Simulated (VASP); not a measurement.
# Sr2Fe2S2OF2: what each functional gives, and what it costs, part 5 of 6

How does the gap of Sr2Fe2S2OF2 depend on the functional? The start is a cell from a database of measured crystal structures.

VASP 6.6.1, plane waves and PAW; the level of theory is named at each step.

So far, least gap on mesh and path (eV): step 5 (bands, level TB-mBJ, k 4×4×4) 0.732.

## (8) Starting orbitals for the hybrid

This step: PBEsol, spin-polarised from a ferromagnetic start; plane waves and PAW (Sr_sv, Fe, S, O, F) (VASP 6.6.1).

A hybrid converges badly from random orbitals, so a cheap semilocal run writes a WAVECAR on the same mesh first.

The input, INCAR:

```
SYSTEM = Sr2Fe2S2OF2
PREC = Accurate
ENCUT = 520
EDIFF = 1E-05
NELM = 100
ISMEAR = 0
SIGMA = 0.02
LREAL = .FALSE.
ALGO = Normal
GGA = PS
NBANDS = 51
ISPIN = 2
MAGMOM = 0 0 3 3 0 0 0 0 0
LASPH = .TRUE.
LMAXMIX = 4
LORBIT = 11
LWAVE = .TRUE.
LCHARG = .FALSE.
KPAR = 8
```

The input, POSCAR:

```
Sr2Fe2S2OF2
1.0
    0.0000000000     -4.0400000000      0.0000000000
   -4.0400000000      0.0000000000      0.0000000000
    2.0200000000     -2.0200000000     -8.9990000000
Sr Fe S O F
2 2 2 1 2
Direct
    0.6710000000      0.3290000000      0.6580000000
    0.3290000000      0.6710000000      0.3420000000
    0.0000000000      0.5000000000      0.0000000000
    0.5000000000      0.0000000000      0.0000000000
    0.0938100000      0.9061900000      0.8123800000
    0.9061900000      0.0938100000      0.1876200000
    0.5000000000      0.5000000000      0.0000000000
    0.2500000000      0.2500000000      0.5000000000
    0.7500000000      0.7500000000      0.5000000000
```

The input, KPOINTS:

```
Automatic mesh
0
Gamma
4 4 4
0 0 0
```

The projector-augmented-wave data sets are Sr_sv, Fe, S, O and F (PBE family, release 64).

Command:

```console
$ mpirun -np 8 vasp_std
```

Output:

```text
[... set-up lines as in an earlier step ...]
 entering main loop
       N       E                     dE             d eps       ncg     rms          rms(c)
DAV:   1     0.689163873443E+03    0.68916E+03   -0.30050E+04  2652   0.134E+03
DAV:   2     0.271806552420E+02   -0.66198E+03   -0.61526E+03  2740   0.361E+02
DAV:   3    -0.574466357631E+02   -0.84627E+02   -0.81443E+02  3229   0.141E+02
DAV:   4    -0.640969649873E+02   -0.66503E+01   -0.65738E+01  4192   0.352E+01
DAV:   5    -0.644184480095E+02   -0.32148E+00   -0.31985E+00  4336   0.647E+00    0.351E+01
DAV:   6    -0.640687973280E+02    0.34965E+00   -0.68136E+01  3703   0.636E+01    0.480E+01
DAV:   7    -0.579502812944E+02    0.61185E+01   -0.34857E+01  3713   0.702E+01    0.190E+01
DAV:   8    -0.582663322174E+02   -0.31605E+00   -0.51447E+00  3528   0.101E+01    0.996E+00
DAV:   9    -0.577796209460E+02    0.48671E+00   -0.12421E+00  4122   0.103E+01    0.336E+00
DAV:  10    -0.578327607181E+02   -0.53140E-01   -0.43218E-01  4000   0.384E+00    0.189E+00
DAV:  11    -0.578475621866E+02   -0.14801E-01   -0.62206E-02  3876   0.130E+00    0.976E-01
DAV:  12    -0.578461340976E+02    0.14281E-02   -0.10827E-02  3645   0.712E-01    0.433E-01
DAV:  13    -0.578465185132E+02   -0.38442E-03   -0.58257E-03  3733   0.419E-01    0.571E-01
DAV:  14    -0.578466556125E+02   -0.13710E-03   -0.76077E-04  3578   0.174E-01    0.467E-01
DAV:  15    -0.578464621160E+02    0.19350E-03   -0.49810E-04  3938   0.208E-01    0.261E-01
DAV:  16    -0.578463441547E+02    0.11796E-03   -0.73362E-04  4117   0.225E-01    0.270E-01
DAV:  17    -0.578463575533E+02   -0.13399E-04   -0.31446E-04  3805   0.173E-01    0.682E-02
DAV:  18    -0.578463683673E+02   -0.10814E-04   -0.68386E-05  3631   0.381E-02    0.456E-02
DAV:  19    -0.578463713416E+02   -0.29743E-05   -0.73958E-06  2055   0.311E-02
   1 F= -.57846371E+02 E0= -.57845334E+02  d E =-.207406E-02  mag=     7.8496
 writing wavefunctions
```

It took 32 s on 8 MPI ranks of Intel Xeon 6975P-C (Granite Rapids), shared host; peak memory 3.2 GiB; 4.2 min of CPU time.

OUTCAR, selected parts (step 8):

```text
   k-points           NKPTS =     13   k-points in BZ     NKDIM =     13   number of bands    NBANDS=     51

   NELECT =      68.0000    total number of electrons

 E-fermi :   4.2192

 spin component 1
 k-point     1 :       0.0000    0.0000    0.0000
  band No.  band energies     occupation
    ...
     34       2.1978      1.00000
     35       2.3474      1.00000
     36       2.7709      1.00000
     37       3.4730      1.00000
     38       3.4730      1.00000
     39       6.4564      0.00000
     40       6.6633      0.00000
     41       7.0843      0.00000
     42       8.4504      0.00000
     43       9.2335      0.00000
    ...

 k-point     2 :       0.2500    0.0000    0.0000
  band No.  band energies     occupation
    ...
     34       2.1079      1.00000
     35       2.2606      1.00000
     36       2.9703      1.00000
     37       3.3897      1.00000
     38       3.4638      1.00000
     39       7.4244      0.00000
     40       7.5975      0.00000
     41       8.2007      0.00000
     42       8.4503      0.00000
     43       8.8612      0.00000
    ...

  Total       -4.1085414     -4.1085414     -2.7718945      0.0000000      0.0000000      0.0000000
  in kB      -44.8168435    -44.8168435    -30.2364149      0.0000000      0.0000000      0.0000000
  external PRESSURE =     -39.9567007 kB  Pullay stress =       0.0000000 kB

 POSITION                                       TOTAL-FORCE (eV/Angst)
 -----------------------------------------------------------------------------------
      0.00000     -4.04000     -5.92134        -0.000000      0.000000     -0.068664
     -2.02000     -2.02000     -3.07766         0.000000     -0.000000      0.068664
     -2.02000      0.00000      0.00000        -0.000000     -0.000000     -0.000000
      0.00000     -2.02000      0.00000        -0.000000     -0.000000     -0.000000
     -2.02000     -2.02000     -7.31061        -0.000000      0.000000     -0.379005
      0.00000     -4.04000     -1.68839         0.000000     -0.000000      0.379005
     -2.02000     -2.02000      0.00000        -0.000000     -0.000000     -0.000000
      0.00000     -2.02000     -4.49950         0.000000      0.000000     -0.000000
     -2.02000     -4.04000     -4.49950        -0.000000      0.000000     -0.000000
 -----------------------------------------------------------------------------------
    total drift:                               -0.000000     -0.000000     -0.000000

  FREE ENERGIE OF THE ION-ELECTRON SYSTEM (eV)
  ---------------------------------------------------
  free  energy   TOTEN  =       -57.8463713416 eV

  energy  without entropy=      -57.8442972794  energy(sigma->0) =      -57.84533431

 magnetization (x)
# of ion       s       p       d       tot
------------------------------------------
    1        0.001   0.002   0.007   0.011
    2        0.001   0.002   0.007   0.011
    3        0.021   0.016   3.357   3.394
    4        0.021   0.016   3.357   3.394
    5        0.018   0.166   0.000   0.184
    6        0.018   0.166   0.000   0.184
    7        0.022   0.239   0.000   0.261
    8        0.000   0.004   0.000   0.005
    9        0.000   0.004   0.000   0.005
--------------------------------------------------
tot          0.103   0.616   6.728   7.447

[... 7 parts as in an earlier step ...]

[... 14 further parts left out ...]
```

This step gave:

- electronic steps: 19
- bands: 51
- free energy (TOTEN): -57.8464 eV
- energy at zero smearing: -57.8453 eV
- Fermi energy: 4.219 eV
- pressure: -3.996 GPa
- moment of the cell, from the last line of the log: 7.850 μB

Spin moment in the PAW sphere by atom:

| atom | spin moment in the PAW sphere (μB) |
| --- | --- |
| Sr1 | 0.01 |
| Sr2 | 0.01 |
| Fe3 | 3.39 |
| Fe4 | 3.39 |
| S5 | 0.18 |
| S6 | 0.18 |
| O7 | 0.26 |
| F8 | 0.01 |
| F9 | 0.01 |

Force by atom:

| atom | x (eV/Å) | y (eV/Å) | z (eV/Å) | size |
| --- | --- | --- | --- | --- |
| Sr1 | 0.000 | 0.000 | -0.069 | 0.069 |
| Sr2 | 0.000 | 0.000 | 0.069 | 0.069 |
| Fe3 | 0.000 | 0.000 | 0.000 | 0.000 |
| Fe4 | 0.000 | 0.000 | 0.000 | 0.000 |
| S5 | 0.000 | 0.000 | -0.379 | 0.379 |
| S6 | 0.000 | 0.000 | 0.379 | 0.379 |
| O7 | 0.000 | 0.000 | 0.000 | 0.000 |
| F8 | 0.000 | 0.000 | 0.000 | 0.000 |
| F9 | 0.000 | 0.000 | 0.000 | 0.000 |

The run ends at a pressure of -4.00 GPa, with forces up to 0.38 eV/Å.

## (9) Bands with HSE06, k 4×4×4

This step: HSE06, spin-polarised from a ferromagnetic start; plane waves and PAW (Sr_sv, Fe, S, O, F) (VASP 6.6.1).

HSE06 mixes in a quarter of exact exchange at short range, at far higher cost; in semiconductors this cures much of the gap error, while metals seldom gain.

The input, INCAR:

```
SYSTEM = Sr2Fe2S2OF2
PREC = Accurate
ENCUT = 520
EDIFF = 1E-06
NELM = 100
ISMEAR = 0
SIGMA = 0.02
LREAL = .FALSE.
ALGO = Normal
LHFCALC = .TRUE.
AEXX = 0.25
GGA = PE
HFSCREEN = 0.2
LASPH = .TRUE.
NBANDS = 51
ISPIN = 2
MAGMOM = 0 0 3 3 0 0 0 0 0
LMAXMIX = 4
PRECFOCK = Fast
LORBIT = 11
LWAVE = .FALSE.
LCHARG = .FALSE.
KPAR = 8
```

POSCAR is that of step 8.

KPOINTS is that of step 8.

The input, KPOINTS_OPT:

```
Line mode
6
Line-mode
Reciprocal
  0.00000000   0.00000000   0.00000000 GAMMA
  0.50000000  -0.50000000   0.50000000 X

  0.50000000  -0.50000000   0.50000000 X
  0.52519325  -0.47480675   0.50000000 Y

  0.52519325  -0.47480675   0.50000000 Y
  0.52519325   0.00000000   0.26259663 S

  0.52519325   0.00000000   0.26259663 S
  0.00000000   0.00000000   0.00000000 GAMMA

  0.00000000   0.00000000   0.00000000 GAMMA
  0.00000000   0.00000000  -0.50000000 Z

  0.00000000   0.00000000  -0.50000000 Z
  0.47480675   0.00000000  -0.26259663 S1

  0.47480675   0.00000000  -0.26259663 S1
  0.50000000   0.00000000   0.00000000 N

  0.50000000   0.00000000   0.00000000 N
  0.50000000  -0.50000000   0.25000000 P

  0.50000000  -0.50000000   0.25000000 P
  0.47480675  -0.47480675  -0.02519325 Y1

  0.47480675  -0.47480675  -0.02519325 Y1
  0.00000000   0.00000000  -0.50000000 Z

  0.50000000  -0.50000000   0.50000000 X
  0.50000000  -0.50000000   0.25000000 P
```

The run starts from files that an earlier step left in the folder.

Command:

```console
$ mpirun -np 8 vasp_std
```

Output:

```text
[banner, memory and clock lines left out]
running    8 mpi-ranks, on    1 nodes
[...]
[... a notice as in an earlier step ...]

 LDA part: xc-table for (Slater+PW92), standard interpolation
 found WAVECAR, reading the header
 POSCAR, INCAR and KPOINTS ok, starting setup
[...]
reading WAVECAR
 the WAVECAR file was read successfully
 initial charge from wavefunction
 entering main loop
       N       E                     dE             d eps       ncg     rms          rms(c)
DAV:   1    -0.713742685623E+02   -0.71374E+02   -0.36494E+00  3518   0.186E+01    0.677E+00
DAV:   2    -0.717881238664E+02   -0.41386E+00   -0.28949E+00  4026   0.883E+00    0.613E+00
DAV:   3    -0.722317342126E+02   -0.44361E+00   -0.10133E+00  3774   0.440E+00    0.376E+00
DAV:   4    -0.722445475506E+02   -0.12813E-01   -0.12660E-01  3885   0.255E+00    0.196E+00
[...]
DAV:  15    -0.722168357134E+02    0.61982E-05   -0.17003E-06  2768   0.140E-02    0.157E-02
DAV:  16    -0.722168332799E+02    0.24335E-05   -0.80191E-07  2159   0.937E-03    0.960E-03
DAV:  17    -0.722168327959E+02    0.48401E-06   -0.68759E-07  1742   0.613E-03
   1 F= -.72216833E+02 E0= -.72216833E+02  d E =-.666480E-11  mag=     8.0000
 Start KPOINTS_OPT (optional k-point list driver)
k-point batch [1-13\66]
       N       E                     dE             ncg
DAV:   1     0.377671651566E+04   -0.20336E+05     2652
DAV:   2    -0.515967579673E+04   -0.89364E+04     2759
DAV:   3    -0.638482123289E+04   -0.12251E+04     3072
DAV:   4    -0.648908771760E+04   -0.10427E+03     4232
[...]
DAV:   8    -0.649553669780E+04   -0.22924E-03     4232
DAV:   9    -0.649553670725E+04   -0.94452E-05     3352
DAV:  10    -0.649553670770E+04   -0.45444E-06     2448
k-point batch [14-26\66]
       N       E                     dE             ncg
DAV:   1     0.389387935116E+04   -0.11181E+05     2652
DAV:   2    -0.509044583594E+04   -0.89843E+04     2746
DAV:   3    -0.633990860519E+04   -0.12495E+04     3088
DAV:   4    -0.644874083644E+04   -0.10883E+03     4056
DAV:   5    -0.645510452806E+04   -0.63637E+01     4512
DAV:   6    -0.645541530668E+04   -0.31078E+00     4448
```

It took 1.5 h on 8 MPI ranks.

The run was cut off at its time limit.

More ranks or a longer limit would be the way on.

## (10) Bands with PBEsol + SOC

This step: PBEsol, spin-orbit coupling, spin-polarised from a ferromagnetic start; plane waves and PAW (Sr_sv, Fe, S, O, F) (VASP 6.6.1).

Spin-orbit coupling needs spinors and the noncollinear program, where each band holds one electron.

The input, INCAR:

```
SYSTEM = Sr2Fe2S2OF2
PREC = Accurate
ENCUT = 520
EDIFF = 1E-06
NELM = 100
ISMEAR = 0
SIGMA = 0.02
LREAL = .FALSE.
ALGO = Normal
GGA = PS
LNONCOLLINEAR = .TRUE.
MAGMOM = 0 0 0 0 0 0 1.732 1.732 1.732 1.732 1.732 1.732 0 0 0 0 0 0 0 0 0 0 0 0 0 0 0
NBANDS = 86
GGA_COMPAT = .FALSE.
LASPH = .TRUE.
LSORBIT = .TRUE.
LORBMOM = .TRUE.
ISYM = -1
LMAXMIX = 4
LORBIT = 11
LWAVE = .FALSE.
LCHARG = .FALSE.
KPAR = 8
```

POSCAR is that of step 9.

The input, KPOINTS:

```
Automatic mesh
0
Gamma
5 5 5
0 0 0
```

KPOINTS_OPT, as its differences from that of step 9:

```diff
@@ -1,3 +1,3 @@
 Line mode
-6
+12
 Line-mode
```

Command:

```console
$ mpirun -np 8 vasp_ncl
```

Output:

```text
[... set-up lines as in an earlier step ...]
 entering main loop
       N       E                     dE             d eps       ncg     rms          rms(c)
DAV:   1     0.821869478809E+03    0.82187E+03   -0.29769E+04 21500   0.159E+03
DAV:   2     0.774175447050E+02   -0.74445E+03   -0.69882E+03 22396   0.442E+02
DAV:   3    -0.530691680445E+02   -0.13049E+03   -0.12623E+03 28078   0.198E+02
DAV:   4    -0.640734443068E+02   -0.11004E+02   -0.10848E+02 32152   0.548E+01
[...]
DAV:  52    -0.580204290444E+02    0.11923E-04   -0.26175E-04 21496   0.737E-02    0.295E-02
DAV:  53    -0.580204301580E+02   -0.11136E-05   -0.63114E-05 21992   0.345E-02    0.298E-02
DAV:  54    -0.580204305559E+02   -0.39795E-06   -0.22966E-06 25216   0.837E-03
   1 F= -.58020431E+02 E0= -.58019994E+02  d E =-.873425E-03  mag=     4.6143     4.6197     4.6091
 Start KPOINTS_OPT (optional k-point list driver)
k-point batch [1-125\132]
       N       E                     dE             ncg
DAV:   1     0.486067067225E+05   -0.13531E+06    21500
DAV:   2    -0.350093758180E+05   -0.83616E+05    22520
DAV:   3    -0.489085554799E+05   -0.13899E+05    27024
DAV:   4    -0.500961772329E+05   -0.11876E+04    29240
[...]
DAV:  10    -0.501608709980E+05   -0.94880E-05    17770
DAV:  11    -0.501608709991E+05   -0.11871E-05    16016
DAV:  12    -0.501608709997E+05   -0.53917E-06    15626
k-point batch [126-132\132]
       N       E                     dE             ncg
DAV:   1     0.183844562690E+06   -0.13595E+05     1204
DAV:   2     0.179208960661E+06   -0.46356E+04     1264
DAV:   3     0.178448958966E+06   -0.76000E+03     1488
DAV:   4     0.178386724994E+06   -0.62234E+02     1640
[...]
DAV:   8     0.178383655377E+06   -0.18063E-03     1984
DAV:   9     0.178383655368E+06   -0.90252E-05     1688
DAV:  10     0.178383655367E+06   -0.71706E-06     1040
```

Run time: 22 min. Hardware: 8 MPI ranks; peak memory 27 GiB.

(Continued in part 6 of 6.)

[Lines on the potential files, build, host, timing and source positions are cut from VASP's logs without a mark.]

[Logs are printed without paths, hosts, clocks, repeated set-up lines and the standing remarks that a program may print on its own settings, such as how far it seeks lower states.]

[Hosts, paths, dates, database ids (printed as entryN), source tags and the programs' standing remarks are cut or masked in the printed files.]

[A measured line is paired with the nearest computed mode of its activity, which favours agreement.]

[In band tables of VASP the shares of atoms and orbitals are scaled to a sum of 1 inside the atoms' spheres.]
